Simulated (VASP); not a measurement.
# TaRh3 (Pm-3m) in VASP: single point with r2SCAN

Aim: the single point of TaRh3 with r2SCAN.

All numbers are computed with VASP 6.6.1; they aren't measurements. Logs are shortened: lines on timing, memory, paths and dates and some standing lists are left out, and cuts for length are marked.

### Step 1. The cell of the first run

It takes space group Pm-3m (No. 221, cubic). The conventional cell has a = 3.828 Å, b = 3.828 Å, c = 3.828 Å, α = 90.00°, β = 90.00°, γ = 90.00°. Rh (site symmetry 4/mmm) has 8 Rh at 2.71 Å and 4 Ta at 2.71 Å within 3.6 Å. Within 3.6 Å of Ta (site symmetry m-3m) lie 12 Rh at 2.71 Å.

### Step 2. Single point, r2SCAN

POSCAR

```
TaRh3
1.0
    3.8283790000      0.0000000000      0.0000000000
    0.0000000000      3.8283790000      0.0000000000
    0.0000000000      0.0000000000      3.8283790000
Rh Ta
3 1
Direct
    0.0000000000      0.5000000000      0.5000000000
    0.5000000000      0.0000000000      0.5000000000
    0.5000000000      0.5000000000      0.0000000000
    0.0000000000      0.0000000000      0.0000000000
```

INCAR.step1

```
ALGO = Normal ; EDIFF = 1E-5
ENCUT = 680 ; GGA = PE
GGA_COMPAT = False ; ISMEAR = -1
LASPH = True ; LCHARG = False
LREAL = False ; LWAVE = True
NBANDS = 40 ; NELM = 120
PREC = Accurate ; SIGMA = 0.1
```

INCAR.step2

```
ALGO = Normal ; EDIFF = 1E-6
ENCUT = 680 ; GGA_COMPAT = False
ISIF = 2 ; ISMEAR = -1
ISTART = 1 ; LASPH = True
LCHARG = False ; LMIXTAU = True
LREAL = False ; LWAVE = False
METAGGA = R2SCAN ; NBANDS = 40
NELM = 120 ; PREC = Accurate
SIGMA = 0.1
```

KPOINTS

```
k-points
0
Gamma
  5 5 5
```

Potentials or basis: VASP PAW PBE potentials, release 64 (Rh_sv_GW, Ta_sv_GW).

Started as:

```bash
$ cat potpaw_PBE.64/Rh_sv_GW/POTCAR potpaw_PBE.64/Ta_sv_GW/POTCAR > POTCAR
$ cp INCAR.step1 INCAR
$ mpirun -np 1 vasp_std > vasp.out
$ cp INCAR.step2 INCAR
$ mpirun -np 1 vasp_std > vasp.out
```

OUTCAR:

```text
EDIFF = 1E-6
   ENCUT = 680
   ISIF = 2
   ISMEAR = -1
   ISTART = 1
   LASPH = True
   LREAL = False
   METAGGA = R2SCAN
   NELM = 120
   PREC = Accurate

 ion  position               nearest neighbor table
   1  0.000  0.500  0.500-   4 2.71   4 2.71   4 2.71   4 2.71
   2  0.500  0.000  0.500-   4 2.71   4 2.71   4 2.71   4 2.71
   3  0.500  0.500  0.000-   4 2.71   4 2.71   4 2.71   4 2.71
   4  0.000  0.000  0.000-   1 2.71   2 2.71   3 2.71   1 2.71   2 2.71   1 2.71   3 2.71   1 2.71
                             2 2.71   3 2.71   2 2.71   3 2.71

  LATTYP: Found a simple cubic cell.
 ALAT       =     3.8283790000

  Lattice vectors:

 A1 = (   3.8283790000,   0.0000000000,   0.0000000000)
 A2 = (   0.0000000000,   3.8283790000,   0.0000000000)
 A3 = (   0.0000000000,   0.0000000000,   3.8283790000)

Analysis of symmetry for initial positions (statically):
=====================================================================
 Subroutine PRICEL returns:
 Original cell was already a primitive cell.

 Routine SETGRP: Setting up the symmetry group for a
 simple cubic supercell.

 Subroutine GETGRP returns: Found 48 space group operations
 (whereof 48 operations were pure point group operations)
 out of a pool of 48 trial point group operations.

The static configuration has the point symmetry O_h .

Analysis of symmetry for dynamics (positions and initial velocities):
=====================================================================
 Subroutine PRICEL returns:
 Original cell was already a primitive cell.

 Routine SETGRP: Setting up the symmetry group for a
 simple cubic supercell.

 Subroutine GETGRP returns: Found 48 space group operations
 (whereof 48 operations were pure point group operations)
 out of a pool of 48 trial point group operations.

The dynamic configuration has the point symmetry O_h .

 Subroutine INISYM returns: Found 48 space group operations
 (whereof 48 operations are pure point group operations),
 and found     1 'primitive' translations

----------------------------------------------------------------------------------------

                                     Primitive cell

  volume of cell :      56.1106

  direct lattice vectors                    reciprocal lattice vectors
     3.828379000  0.000000000  0.000000000     0.261207158  0.000000000  0.000000000
     0.000000000  3.828379000  0.000000000     0.000000000  0.261207158  0.000000000
     0.000000000  0.000000000  3.828379000     0.000000000  0.000000000  0.261207158

  length of vectors
     3.828379000  3.828379000  3.828379000     0.261207158  0.261207158  0.261207158

  position of ions in fractional coordinates (direct lattice)
     0.000000000  0.500000000  0.500000000
     0.500000000  0.000000000  0.500000000
     0.500000000  0.500000000  0.000000000
     0.000000000  0.000000000  0.000000000

  ion indices of the primitive-cell ions
   primitive index   ion index
                 1           1
                 2           2
                 3           3
                 4           4

----------------------------------------------------------------------------------------

 KPOINTS: k-points

Automatic generation of k-mesh.
 Grid dimensions read from file:
 generate k-points for:    5    5    5

 Generating k-lattice:

  Cartesian coordinates                     Fractional coordinates (reciprocal lattice)
     0.052241432  0.000000000  0.000000000     0.200000000  0.000000000  0.000000000
     0.000000000  0.052241432  0.000000000     0.000000000  0.200000000  0.000000000
     0.000000000  0.000000000  0.052241432     0.000000000  0.000000000  0.200000000

  Length of vectors
     0.052241432  0.052241432  0.052241432

  Shift w.r.t. Gamma in fractional coordinates (k-lattice)
     0.000000000  0.000000000  0.000000000

 Subroutine IBZKPT returns following result:
 ===========================================

 Found     10 irreducible k-points:

 Following reciprocal coordinates:
            Coordinates               Weight
  0.000000  0.000000  0.000000      1.000000
  0.200000  0.000000  0.000000      6.000000
  0.400000  0.000000  0.000000      6.000000
  0.200000  0.200000  0.000000     12.000000
  0.400000  0.200000  0.000000     24.000000
  0.400000  0.400000  0.000000     12.000000
  0.200000  0.200000  0.200000      8.000000
  0.400000  0.200000  0.200000     24.000000
  0.400000  0.400000  0.200000     24.000000
  0.400000  0.400000  0.400000      8.000000
   k-points           NKPTS =     10   k-points in BZ     NKDIM =     10   number of bands    NBANDS=     40
   number of dos      NEDOS =    301   number of ions     NIONS =      4
   total plane-waves  NPLWV =  46656
   dimension x,y,z NGX =    36 NGY =   36 NGZ =   36
   dimension x,y,z NGXF=    72 NGYF=   72 NGZF=   72
   ions per type =               3   1
   NGX,Y,Z   is equivalent  to a cutoff of  15.63, 15.63, 15.63 a.u.
   NGXF,Y,Z  is equivalent  to a cutoff of  31.27, 31.27, 31.27 a.u.
 SYSTEM =  unknown system
   PREC   = accura    normal or accurate (medium, high low for compatibility)
   ISTART =      1    job   : 0-new  1-cont  2-samecut
   ICHARG =      0    charge: 1-file 2-atom 10-const
   ISPIN  =      1    spin polarized calculation?
   LNONCOLLINEAR =      F non collinear calculations
   LSORBIT =      F    spin-orbit coupling
   LASPH  =      T    aspherical Exc in radial PAW
   ENCUT  =  680.0 eV  49.98 Ry    7.07 a.u.   8.14  8.14  8.14*2*pi/ulx,y,z
   NELM   =    120;   NELMIN=  2; NELMDL=  0     # of ELM steps
   EDIFF  = 0.1E-05   stopping-criterion for ELM
   LREAL  =      F    real-space projection
   EDIFFG = 0.1E-04   stopping-criterion for IOM
   NSW    =      0    number of steps for IOM
   IBRION =     -1    ionic relax: 0-MD 1-quasi-New 2-CG
   NFREE  =      0    steps in history (QN), initial steepest desc. (CG)
   ISIF   =      2    stress and relaxation
   ISYM   =      2    0-nonsym 1-usesym 2-fastsym
   POTIM  = 0.5000    time-step for ionic-motion
   TEBEG  =    0.0;   TEEND  =   0.0 temperature during run
   PSTRESS=    0.0 pullay stress
   NELECT =      64.0000    total number of electrons
   NUPDOWN=      -1.0000    fix difference up-down
   EMIN   =  10.00;   EMAX   =-10.00  energy-range for DOS
   EFERMI =   0.00;   METHOD = LEGACY
   ISMEAR =    -1;   SIGMA  =   0.10  broadening in eV -4-tet -1-fermi 0-gaus
   EFERMI_NEDOS =   21; number of points for ismear=-14 and -15
   IALGO  =     38    algorithm
   IMIX   =      4    mixing-type and parameters
     AMIX     =   0.40;   BMIX     =  1.00
     AMIX_MAG =   1.60;   BMIX_MAG =  1.00
  volume/ion in A,a.u.               =      14.03        94.66
  Fermi-wavevector in a.u.,A,eV,Ry     =   1.710487  3.232353 39.807482  2.925767
  Thomas-Fermi vector in A             =   2.788777
   LORBIT       =      0    0 simple, 1 ext, 2 COOP (PROOUT), +10 PAW based schemes
   METAGGA = R2SCAN    functional components
   LHFCALC =     F    Hartree Fock is set to
   AEXX    =    0.0000 exact exchange contribution
   IVDW    =     0    specifies the selected vdW correction
   LEPSILON=     F    determine dielectric tensor
   LRPA    =     F    only Hartree local field effects (RPA)
 non-spin polarized calculation
  energy-cutoff  :      680.00
  volume of cell :       56.11
 maximum number of plane-waves:      2301
 NGX is ok and might be reduce to    36
   NGX = 17   NGY = 17   NGZ = 17

 number of electron      64.0000021 magnetization

 Free energy of the ion-electron system (eV)
  ---------------------------------------------------
  ext. energy  EPLUGINS =         0.00000000
  ---------------------------------------------------
  free energy    TOTEN  =      -123.51063958 eV

  energy without entropy =     -123.42923138  energy(sigma->0) =     -123.46993548

 E-fermi :  11.6098     XC(G=0): -15.3535

 val. band max:       11.5295905878   @ k =   0.4000   0.4000   0.4000
 cond. band min:      11.6261952234   @ k =   0.2000   0.0000   0.0000
 fundamental gap:      0.0966046357
 Fermi energy:        11.6097681198

 k-point     1 :       0.0000    0.0000    0.0000
  band No.  band energies     occupation
      1     -69.3957      2.00000
      2     -69.2802      2.00000
      3     -69.2802      2.00000
      4     -58.8668      2.00000
      5     -36.6851      2.00000
      6     -36.6851      2.00000
[... 32 lines left out ...]
     39      16.3835      0.00000
     40      16.3835      0.00000

 k-point     2 :       0.2000    0.0000    0.0000
  band No.  band energies     occupation
      1     -69.3859      2.00000
      2     -69.2898      2.00000
      3     -69.2801      2.00000
      4     -58.8671      2.00000
      5     -36.6572      2.00000
      6     -36.6572      2.00000
[... 32 lines left out ...]
     39      18.2660      0.00000
     40      18.2660      0.00000

 k-point     3 :       0.4000    0.0000    0.0000
  band No.  band energies     occupation
      1     -69.3632      2.00000
      2     -69.3123      2.00000
      3     -69.2799      2.00000
      4     -58.8675      2.00000
      5     -36.5973      2.00000
      6     -36.5973      2.00000
[... 32 lines left out ...]
     39      21.0543      0.00000
     40      21.0543      0.00000

 k-point     4 :       0.2000    0.2000    0.0000
  band No.  band energies     occupation
      1     -69.3769      2.00000
      2     -69.2933      2.00000
      3     -69.2853      2.00000
      4     -58.8672      2.00000
      5     -36.6652      2.00000
      6     -36.6290      2.00000
[... 32 lines left out ...]
     39      17.5479      0.00000
     40      19.8599      0.00000
[... 170 lines left out ...]
     39      19.2325      0.00000
     40      19.4250      0.00000

 k-point     9 :       0.4000    0.4000    0.2000
  band No.  band energies     occupation
      1     -69.3337      2.00000
      2     -69.3144      2.00000
      3     -69.3062      2.00000
      4     -58.8669      2.00000
      5     -36.6793      2.00000
      6     -36.6493      2.00000
[... 32 lines left out ...]
     39      17.2524      0.00000
     40      18.0302      0.00000

 k-point    10 :       0.4000    0.4000    0.4000
  band No.  band energies     occupation
      1     -69.3253      2.00000
      2     -69.3143      2.00000
      3     -69.3143      2.00000
      4     -58.8663      2.00000
      5     -36.7413      2.00000
      6     -36.6664      2.00000
[... 32 lines left out ...]
     39      16.1040      0.00000
     40      16.1040      0.00000

------------------------ aborting loop because EDIFF is reached ----------------------------------------

  FORCE on cell =-STRESS in cart. coord.  units (eV):
  Direction    XX          YY          ZZ          XY          YZ          ZX
  --------------------------------------------------------------------------------------
  -------------------------------------------------------------------------------------
  Total        3.0212525      3.0212525      3.0212525      0.0000000     -0.0000000      0.0000000
  in kB       86.2686150     86.2686150     86.2686150      0.0000000     -0.0000000      0.0000000
  external PRESSURE =      86.2686150 kB  Pullay stress =       0.0000000 kB

 VOLUME and BASIS-vectors are now :
 -----------------------------------------------------------------------------
  energy-cutoff  :      680.00
  volume of cell :       56.11
      direct lattice vectors                 reciprocal lattice vectors
     3.828379000  0.000000000  0.000000000     0.261207158  0.000000000  0.000000000
     0.000000000  3.828379000  0.000000000     0.000000000  0.261207158  0.000000000
     0.000000000  0.000000000  3.828379000     0.000000000  0.000000000  0.261207158

 POSITION                                       TOTAL-FORCE (eV/Angst)
 -----------------------------------------------------------------------------------
      0.00000      1.91419      1.91419         0.000000      0.000000      0.000000
      1.91419      0.00000      1.91419         0.000000      0.000000      0.000000
      1.91419      1.91419      0.00000         0.000000      0.000000      0.000000
      0.00000      0.00000      0.00000         0.000000      0.000000      0.000000
 -----------------------------------------------------------------------------------
    total drift:                                0.000000      0.000000      0.000000

  FREE ENERGIE OF THE ION-ELECTRON SYSTEM (eV)
  ---------------------------------------------------
  free  energy   TOTEN  =      -123.5106395818 eV

  energy  without entropy=     -123.4292313836  energy(sigma->0) =     -123.46993548
```

Wall time 2.6 min (1 thread of Intel Xeon Platinum 8259CL at 2.50GHz (Skylake/Cascade Lake), shared host); peak memory 0.24 GiB.

Results:

| Property | Result |
| --- | --- |
| Free energy | -123.5106 eV |
| Pressure | 8.6 GPa |
| Band gap on the k mesh | zero (bands 32 and 33 overlap by 1.80 eV) |

Levels at points of the mesh, in eV from the Fermi level:
| k point | band 28 | band 29 | band 30 | band 31 | band 32 | band 33 | band 34 | band 35 | band 36 | band 37 |
| --- | --- | --- | --- | --- | --- | --- | --- | --- | --- | --- |
| (0.00, 0.00, 0.00) | -0.67 | 0.46 | 1.07 | 1.07 | 1.07 | 3.39 | 3.39 | 3.50 | 3.50 | 3.50 |

Caveat: the cell stands under pressure; the PAW data sets were made with another functional, which shifts forces and pressure a little; spin-orbit coupling is left out, which moves the levels of the heavy elements.

The gap in the log of VASP goes by the Fermi energy; the results here count the filled bands.